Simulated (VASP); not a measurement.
# Ti2O3 (Tistarite): cell size against the level of theory, part 3 of 4

Which functional gives the lattice of Ti2O3 (Tistarite) as experiment finds it, and is a dearer one worth its cost? The start is a cell from a database of measured crystal structures.

VASP 6.6.1, plane waves and PAW; the level of theory is named at each step.

Still holding for the runs below: This run has no spin polarisation, although Ti can carry a moment. The k-mesh is coarse for a metal.

So far. Step 3 (Relaxation with PBEsol): It ends at 10.20 Å³/atom, -2.4 % from the start, with 0.07 GPa left. The conventional cell has a = 5.041 and c = 13.900 Å. Step 4 (Relaxation with r2SCAN): It ends at 10.38 Å³/atom, -0.6 % from the start, with -0.12 GPa left. The conventional cell has a = 5.102 and c = 13.808 Å.

The database entry behind the starting cell differs from later determinations by our own check (about 0.2 % off), so it need not match the best structure at ambient conditions.

## Step 5: Relaxation with r2SCAN + rVV10

This step: r2SCAN with rVV10, no spin polarisation; plane waves and PAW (Ti_sv, O) (VASP 6.6.1).

LUSE_VDW switches on a nonlocal correlation term for dispersion.

The input, INCAR:

```
SYSTEM = Ti2O3
PREC = Accurate
ENCUT = 560
EDIFF = 1E-06
NELM = 100
ISMEAR = -1
SIGMA = 0.05
LREAL = .FALSE.
ALGO = Normal
METAGGA = R2SCAN
LUSE_VDW = .TRUE.
IVDW_NL = 2
BPARAM = 11.95
CPARAM = 0.0093
LASPH = .TRUE.
NBANDS = 52
LORBIT = 11
LWAVE = .FALSE.
LCHARG = .FALSE.
KPAR = 8
IBRION = 2
NSW = 60
ISIF = 3
EDIFFG = -0.01
```

The input, POSCAR:

```
Ti2O3
1.0
    2.5745000000      1.4863882680      4.5473333333
   -2.5745000000      1.4863882680      4.5473333333
    0.0000000000     -2.9727765361      4.5473333333
Ti O
4 6
Direct
    0.3450000000      0.3450000000      0.3450000000
    0.1550000000      0.1550000000      0.1550000000
    0.6550000000      0.6550000000      0.6550000000
    0.8450000000      0.8450000000      0.8450000000
    0.5670000000      0.9330000000      0.2500000000
    0.2500000000      0.5670000000      0.9330000000
    0.9330000000      0.2500000000      0.5670000000
    0.4330000000      0.0670000000      0.7500000000
    0.7500000000      0.4330000000      0.0670000000
    0.0670000000      0.7500000000      0.4330000000
```

The input, KPOINTS:

```
Automatic mesh
0
Gamma
5 5 5
0 0 0
```

Potentials, in the order of the species: Ti_sv and O (PBE family, release 64).

Run with:

```sh
$ mpirun -np 8 vasp_std
```

The program printed:

```text
[banner, memory and clock lines left out]
running    8 mpi-ranks, on    1 nodes
[...]
[... a notice as in an earlier step ...]

|                                                                             |
|               ----> ADVICE to this user running VASP <----                  |
|                                                                             |
|     You have switched on vdW-DFT.                                           |
|     This routine was written and supplied by Jiri Klimes. We recommend      |
|     that you carefully read and cite the following publications:            |
|       J. Klimes, D.R. Bowler, A. Michelides                                 |
|          J. Phys.: Cond Matt. 22 022201 (2010)                              |
|       J. Klimes, D.R. Bowler, A. Michelides                                 |
|          Phys. Rev. B. 83, 195131 (2011)                                    |
|     and references therein.                                                 |
[...]
Total rVV10 correction in eV:      2.0532792    84.0163818
Total rVV10 correction in eV:      2.0532792    84.0163818
Total rVV10 correction in eV:      2.0532792    84.0163818
Total rVV10 correction in eV:      2.0532893    84.0163818
Total rVV10 correction in eV:      2.0532893    84.0163818
Total rVV10 correction in eV:      2.0532893    84.0163818
Total rVV10 correction in eV:      2.0532893    84.0163818
Total rVV10 correction in eV:      2.0532893    84.0163818
Total rVV10 correction in eV:      2.0532893    84.0163818
Total rVV10 correction in eV:      2.0532893    84.0163818
Total rVV10 correction in eV:      2.0532893    84.0163818
   1 F= -.11732867E+03 E0= -.11731907E+03  d E =-.117329E+03
[... from here on, the cycles between the ionic steps are left out ...]
   2 F= -.11732860E+03 E0= -.11731866E+03  d E =0.711925E-04
   3 F= -.11735333E+03 E0= -.11734358E+03  d E =-.246612E-01
   4 F= -.11736093E+03 E0= -.11735028E+03  d E =-.760110E-02
   5 F= -.11736407E+03 E0= -.11735218E+03  d E =-.107431E-01
   6 F= -.11736432E+03 E0= -.11735206E+03  d E =-.247855E-03
 trial-energy change:   -0.000248  1 .order   -0.000262   -0.000463   -0.000061
 step:   1.3478(harm=  1.2878)  dis= 0.00175  next Energy=  -117.364326 (dE=-0.254E-03)
 reached required accuracy - stopping structural energy minimisation
```

Wall time 13 min (8 MPI ranks of AMD EPYC 7R43, shared host); peak memory 4.7 GiB; 1.7 h of CPU time.

OUTCAR, selected parts (step 5):

```text
  Total       -0.0735848     -0.0735848     -0.0470520      0.0000000      0.0000000      0.0000000
  in kB       -1.1436776     -1.1436776     -0.7312962      0.0000000      0.0000000      0.0000000
  external PRESSURE =      -1.0062172 kB  Pullay stress =       0.0000000 kB

 POSITION                                       TOTAL-FORCE (eV/Angst)
 -----------------------------------------------------------------------------------
      0.00000     -0.00000      4.74892         0.000000     -0.000000      0.005073
      0.00000     -0.00000      2.14044        -0.000000      0.000000     -0.005073
      0.00000     -0.00000      9.02980        -0.000000      0.000000     -0.005073
      0.00000     -0.00000     11.63827         0.000000     -0.000000      0.005073
     -0.94383      1.46960      8.03758         0.003244      0.000000      0.000000
     -0.80079     -1.55218      8.03758        -0.001622      0.002810     -0.000000
      1.74462      0.08258      8.03758        -0.001622     -0.002810      0.000000
      0.94383     -1.46960      5.74113        -0.003244      0.000000      0.000000
      0.80079      1.55218      5.74113         0.001622     -0.002810      0.000000
     -1.74462     -0.08258      5.74113         0.001622      0.002810     -0.000000
 -----------------------------------------------------------------------------------
    total drift:                               -0.000000      0.000000      0.000000

  FREE ENERGIE OF THE ION-ELECTRON SYSTEM (eV)
  ---------------------------------------------------
  free  energy   TOTEN  =      -117.3643201389 eV

  energy  without entropy=     -117.3397977359  energy(sigma->0) =     -117.35205894

[... 2 parts as in an earlier step ...]

[... 2 further parts left out ...]
[key lines of the parts left out:]
E-fermi :   9.0338
```

Step by step:

```
step  energy less that of the first step (eV)  largest force (eV/Å)  pressure (GPa)  volume (Å³)
   1                                   0.0000                0.1748           -3.51       104.41
   2                                   0.0001                0.0644            4.98       100.99
   3                                  -0.0247                0.0781            0.60       102.68
   4                                  -0.0323                0.0311            0.33       102.86
   5                                  -0.0354                0.0280            0.01       103.07
   6                                  -0.0357                0.0051           -0.10       103.08
```

```
conventional cell, symmetrised  before   after  change
                         a (Å)   5.149   5.091  -1.1 %
                         b (Å)   5.149   5.091  -1.1 %
                         c (Å)  13.642  13.779  +1.0 %
              volume (Å³/atom)   10.44   10.31  -1.3 %
```

The atoms that moved most (Å, as changes of fractional coordinates times the final cell):

```
atom      dx      dy     dz  length
  O8   0.012   0.000  0.000   0.012
  O5  -0.012   0.000  0.000   0.012
  O7   0.006   0.011  0.000   0.012
  O6   0.006  -0.011  0.000   0.012
 O10  -0.006  -0.011  0.000   0.012
  O9  -0.006   0.011  0.000   0.012
```

The relaxed structure:

```xyz
10
Lattice="2.5454 1.4696 4.5929 -2.5454 1.4696 4.5929 0.0000 -2.9392 4.5929" Properties=species:S:1:pos:R:3 pbc="T T T"
Ti    0.0000    0.0000    4.7489
Ti    0.0000    0.0000    2.1404
Ti    0.0000    0.0000    9.0298
Ti    0.0000    0.0000   11.6383
O    -0.9438    1.4696    8.0376
O    -0.8008   -1.5522    8.0376
O     1.7446    0.0826    8.0376
O     0.9438   -1.4696    5.7411
O     0.8008    1.5522    5.7411
O    -1.7446   -0.0826    5.7411
```

It ends at 10.31 Å³/atom, -1.3 % from the start, with -0.10 GPa left. The conventional cell has a = 5.091 and c = 13.779 Å. Against plain r2SCAN, the dispersion term moves a by -0.2 % and c by -0.2 %.

## Step 6: Relaxation with optB88-vdW

This step: optB88-vdW, no spin polarisation; plane waves and PAW (Ti_sv, O) (VASP 6.6.1).

optB88-vdW pairs nonlocal correlation with a B88-type exchange refitted to the binding of molecular dimers.

INCAR, as its differences from that of step 5:

```diff
@@ -9,7 +9,7 @@
 ALGO = Normal
-METAGGA = R2SCAN
+GGA = BO
+AGGAC = 0
 LUSE_VDW = .TRUE.
-IVDW_NL = 2
-BPARAM = 11.95
-CPARAM = 0.0093
+PARAM1 = 0.1833333333
+PARAM2 = 0.22
 LASPH = .TRUE.
```

POSCAR is that of step 5.

KPOINTS is that of step 5.

Run with:

```sh
$ mpirun -np 8 vasp_std
```

The program printed:

```text
[banner, memory and clock lines left out]
running    8 mpi-ranks, on    1 nodes
[...]
[... a notice as in an earlier step ...]

 [... a notice as in an earlier step ...]

 [... a notice as in an earlier step ...]

 LDA part: xc-table for (Slater+PW92), standard interpolation
 POSCAR, INCAR and KPOINTS ok, starting setup
[...]
entering main loop
       N       E                     dE             d eps       ncg     rms          rms(c)
DAV:   1     0.138688544200E+04    0.13869E+04   -0.44213E+04  2016   0.208E+03
DAV:   2     0.180983130557E+03   -0.12059E+04   -0.11592E+04  1984   0.634E+02
DAV:   3    -0.701650340545E+02   -0.25115E+03   -0.24568E+03  2584   0.248E+02
DAV:   4    -0.908107919208E+02   -0.20646E+02   -0.20306E+02  2904   0.735E+01
[...]
DAV:  13    -0.699582861706E+02    0.83017E-05   -0.33013E-05  2760   0.320E-02    0.126E-02
DAV:  14    -0.699582849635E+02    0.12071E-05   -0.42207E-06  2064   0.140E-02    0.321E-03
DAV:  15    -0.699582851652E+02   -0.20170E-06   -0.84823E-07  1204   0.626E-03
   1 F= -.69958285E+02 E0= -.69945337E+02  d E =-.699583E+02
[... from here on, the cycles between the ionic steps are left out ...]
   2 F= -.69994683E+02 E0= -.69979132E+02  d E =-.363975E-01
   3 F= -.70008431E+02 E0= -.69990582E+02  d E =-.501463E-01
   4 F= -.70008497E+02 E0= -.69990770E+02  d E =-.502116E-01
   5 F= -.70009596E+02 E0= -.69991922E+02  d E =-.109894E-02
   6 F= -.70009636E+02 E0= -.69991952E+02  d E =-.113938E-02
   7 F= -.70009482E+02 E0= -.69991991E+02  d E =0.153944E-03
   8 F= -.70009809E+02 E0= -.69992202E+02  d E =-.173148E-03
[...]
reached required accuracy - stopping structural energy minimisation
```

Wall time 9.8 min (8 MPI ranks); peak memory 5.6 GiB; 73 min of CPU time.

OUTCAR, selected parts (step 6):

```text
  Total       -0.0098244     -0.0098244     -0.0313553      0.0000000      0.0000000     -0.0000000
  in kB       -0.1504345     -0.1504345     -0.4801228      0.0000000      0.0000000     -0.0000000
  external PRESSURE =      -0.2603306 kB  Pullay stress =       0.0000000 kB

 POSITION                                       TOTAL-FORCE (eV/Angst)
 -----------------------------------------------------------------------------------
      0.00000     -0.00000      4.82838        -0.000000     -0.000000      0.006406
      0.00000     -0.00000      2.15425        -0.000000      0.000000     -0.006406
      0.00000     -0.00000      9.13688        -0.000000      0.000000     -0.006406
      0.00000     -0.00000     11.81101        -0.000000     -0.000000      0.006406
     -0.95341      1.47067      8.14640        -0.001366      0.000000      0.000000
     -0.79693     -1.56102      8.14640         0.000683     -0.001183      0.000000
      1.75034      0.09035      8.14640         0.000683      0.001183     -0.000000
      0.95341     -1.47067      5.81886         0.001366     -0.000000      0.000000
      0.79693      1.56102      5.81886        -0.000683      0.001183     -0.000000
     -1.75034     -0.09035      5.81886        -0.000683     -0.001183      0.000000
 -----------------------------------------------------------------------------------
    total drift:                                0.000000      0.000000      0.000000

  FREE ENERGIE OF THE ION-ELECTRON SYSTEM (eV)
  ---------------------------------------------------
  free  energy   TOTEN  =       -70.0098092511 eV

  energy  without entropy=      -69.9745943682  energy(sigma->0) =      -69.99220181

[... 2 parts as in an earlier step ...]

[... 2 further parts left out ...]
[key lines of the parts left out:]
E-fermi :   8.5095
```

It ends at 10.46 Å³/atom, +0.2 % from the start, with -0.03 GPa left. The conventional cell has a = 5.095 and c = 13.965 Å.

## Step 7: Relaxation with vdW-DF-cx

This step: vdW-DF-cx, no spin polarisation; plane waves and PAW (Ti_sv, O) (VASP 6.6.1).

vdW-DF-cx takes its exchange from the same plasmon model as its correlation.

INCAR, as its differences from that of step 6:

```diff
@@ -9,7 +9,5 @@
 ALGO = Normal
-GGA = BO
+GGA = CX
 AGGAC = 0
 LUSE_VDW = .TRUE.
-PARAM1 = 0.1833333333
-PARAM2 = 0.22
 LASPH = .TRUE.
```

POSCAR is that of step 6.

KPOINTS is that of step 6.

Run with:

```sh
$ mpirun -np 8 vasp_std
```

The program printed:

```text
[... set-up lines as in an earlier step ...]
 entering main loop
       N       E                     dE             d eps       ncg     rms          rms(c)
DAV:   1     0.137960551971E+04    0.13796E+04   -0.44044E+04  2016   0.208E+03
DAV:   2     0.178123547580E+03   -0.12015E+04   -0.11556E+04  1980   0.632E+02
DAV:   3    -0.693187583122E+02   -0.24744E+03   -0.24201E+03  2600   0.247E+02
DAV:   4    -0.899173716934E+02   -0.20599E+02   -0.20241E+02  2936   0.730E+01
[...]
DAV:  13    -0.707998894776E+02    0.48508E-05   -0.54219E-05  2816   0.389E-02    0.145E-02
DAV:  14    -0.707998898430E+02   -0.36545E-06   -0.10771E-05  2352   0.209E-02    0.458E-03
DAV:  15    -0.707998902120E+02   -0.36900E-06   -0.40075E-06  1804   0.123E-02
   1 F= -.70799890E+02 E0= -.70786678E+02  d E =-.707999E+02
[... from here on, the cycles between the ionic steps are left out ...]
   2 F= -.70831803E+02 E0= -.70816767E+02  d E =-.319123E-01
   3 F= -.70853181E+02 E0= -.70838796E+02  d E =-.532907E-01
   4 F= -.70878989E+02 E0= -.70862646E+02  d E =-.258086E-01
   5 F= -.70883802E+02 E0= -.70866411E+02  d E =-.306212E-01
   6 F= -.70883819E+02 E0= -.70866486E+02  d E =-.306382E-01
   7 F= -.70884604E+02 E0= -.70867377E+02  d E =-.784518E-03
 trial-energy change:   -0.000785  1 .order   -0.000790   -0.001387   -0.000192
 step:   1.2186(harm=  1.2134)  dis= 0.00328  next Energy=   -70.884619 (dE=-0.800E-03)
 reached required accuracy - stopping structural energy minimisation
```

The job ended after 8.9 min (8 MPI ranks; peak memory 5.4 GiB).

OUTCAR, selected parts (step 7):

```text
  Total        0.0404851      0.0404851      0.0063809      0.0000000     -0.0000000      0.0000000
  in kB        0.6317044      0.6317044      0.0995643      0.0000000     -0.0000000      0.0000000
  external PRESSURE =       0.4543244 kB  Pullay stress =       0.0000000 kB

 POSITION                                       TOTAL-FORCE (eV/Angst)
 -----------------------------------------------------------------------------------
     -0.00000     -0.00000      4.80309         0.000000      0.000000     -0.004885
     -0.00000     -0.00000      2.14686         0.000000     -0.000000      0.004885
     -0.00000     -0.00000      9.09681         0.000000     -0.000000      0.004885
     -0.00000     -0.00000     11.75305         0.000000      0.000000     -0.004885
     -0.94705      1.46031      8.10828        -0.007627      0.000000     -0.000000
     -0.79114     -1.55033      8.10828         0.003813     -0.006605      0.000000
      1.73819      0.09002      8.10828         0.003813      0.006605     -0.000000
      0.94705     -1.46031      5.79163         0.007627      0.000000     -0.000000
      0.79114      1.55033      5.79163        -0.003813      0.006605     -0.000000
     -1.73819     -0.09002      5.79163        -0.003813     -0.006605      0.000000
 -----------------------------------------------------------------------------------
    total drift:                                0.000000     -0.000000      0.000000

  FREE ENERGIE OF THE ION-ELECTRON SYSTEM (eV)
  ---------------------------------------------------
  free  energy   TOTEN  =       -70.8846036073 eV

  energy  without entropy=      -70.8501499849  energy(sigma->0) =      -70.86737680

[... 2 parts as in an earlier step ...]

[... 2 further parts left out ...]
[key lines of the parts left out:]
E-fermi :   8.8433
```

It ends at 10.27 Å³/atom, -1.7 % from the start, with 0.05 GPa left. The conventional cell has a = 5.059 and c = 13.900 Å.

## Step 8: Relaxation with optB86b-vdW

This step: optB86b-vdW, no spin polarisation; plane waves and PAW (Ti_sv, O) (VASP 6.6.1).

optB86b-vdW pairs nonlocal correlation with a less repulsive exchange of B86b form.

INCAR, as its differences from that of step 7:

```diff
@@ -9,5 +9,7 @@
 ALGO = Normal
-GGA = CX
+GGA = MK
 AGGAC = 0
 LUSE_VDW = .TRUE.
+PARAM1 = 0.1234
+PARAM2 = 1
 LASPH = .TRUE.
```

POSCAR is that of step 7.

KPOINTS is that of step 7.

Run with:

```sh
$ mpirun -np 8 vasp_std
```

The program printed:

```text
[... set-up lines as in an earlier step ...]
 entering main loop
       N       E                     dE             d eps       ncg     rms          rms(c)
DAV:   1     0.138231994766E+04    0.13823E+04   -0.44100E+04  2016   0.208E+03
DAV:   2     0.179132214552E+03   -0.12032E+04   -0.11570E+04  1980   0.633E+02
DAV:   3    -0.696358005258E+02   -0.24877E+03   -0.24332E+03  2584   0.247E+02
DAV:   4    -0.902587538688E+02   -0.20623E+02   -0.20276E+02  2936   0.732E+01
[...]
DAV:  12    -0.705176974746E+02   -0.66040E-04   -0.65638E-04  2924   0.144E-01    0.333E-02
DAV:  13    -0.705176911382E+02    0.63363E-05   -0.47682E-05  2824   0.361E-02    0.140E-02
DAV:  14    -0.705176907487E+02    0.38953E-06   -0.81203E-06  2388   0.184E-02
   1 F= -.70517691E+02 E0= -.70504575E+02  d E =-.705177E+02
[...]
2 F= -.70554623E+02 E0= -.70539334E+02  d E =-.369321E-01
[...]
3 F= -.70555255E+02 E0= -.70540179E+02  d E =-.375645E-01
[...]
4 F= -.70579338E+02 E0= -.70562003E+02  d E =-.240830E-01
[...]
5 F= -.70579543E+02 E0= -.70562015E+02  d E =-.242881E-01
[...]
6 F= -.70580141E+02 E0= -.70562733E+02  d E =-.597284E-03
 trial-energy change:   -0.000597  1 .order   -0.000594   -0.001018   -0.000171
 step:   1.1994(harm=  1.1994)  dis= 0.00264  next Energy=   -70.580155 (dE=-0.612E-03)
 reached required accuracy - stopping structural energy minimisation
```

The job ended after 7.3 min (8 MPI ranks; peak memory 5.5 GiB).

OUTCAR, selected parts (step 8):

```text
  Total       -0.0127868     -0.0127868     -0.0372371      0.0000000      0.0000000      0.0000000
  in kB       -0.1976871     -0.1976871     -0.5756922      0.0000000      0.0000000      0.0000000
  external PRESSURE =      -0.3236888 kB  Pullay stress =       0.0000000 kB

 POSITION                                       TOTAL-FORCE (eV/Angst)
 -----------------------------------------------------------------------------------
     -0.00000     -0.00000      4.81547         0.000000      0.000000     -0.005571
     -0.00000     -0.00000      2.15104         0.000000     -0.000000      0.005571
     -0.00000     -0.00000      9.11754         0.000000     -0.000000      0.005571
     -0.00000     -0.00000     11.78197         0.000000      0.000000     -0.005571
     -0.94965      1.46531      8.12759        -0.009999      0.000000      0.000000
     -0.79417     -1.55507      8.12759         0.005000     -0.008659      0.000000
      1.74382      0.08976      8.12759         0.005000      0.008659     -0.000000
      0.94965     -1.46531      5.80542         0.009999      0.000000      0.000000
      0.79417      1.55507      5.80542        -0.005000      0.008659     -0.000000
     -1.74382     -0.08976      5.80542        -0.005000     -0.008659      0.000000
 -----------------------------------------------------------------------------------
    total drift:                                0.000000      0.000000      0.000000

  FREE ENERGIE OF THE ION-ELECTRON SYSTEM (eV)
  ---------------------------------------------------
  free  energy   TOTEN  =       -70.5801406430 eV

  energy  without entropy=      -70.5453251431  energy(sigma->0) =      -70.56273289

[... 2 parts as in an earlier step ...]

[... 2 further parts left out ...]
[key lines of the parts left out:]
E-fermi :   8.7221
```

It ends at 10.36 Å³/atom, -0.7 % from the start, with -0.03 GPa left. The conventional cell has a = 5.076 and c = 13.933 Å.

(Part 3 of 4 ends here.)

[Lines on the potential files, build, host, timing and source positions are cut from VASP's logs without a mark.]

[Logs are printed without paths, hosts, clocks, repeated set-up lines and the standing remarks that a program may print on its own settings, such as how far it seeks lower states.]

[Hosts, paths, dates, database ids (printed as entryN), source tags and the programs' standing remarks are cut or masked in the printed files.]

[A measured line is paired with the nearest computed mode of its activity, which favours agreement.]

[In band tables of VASP the shares of atoms and orbitals are scaled to a sum of 1 inside the atoms' spheres.]
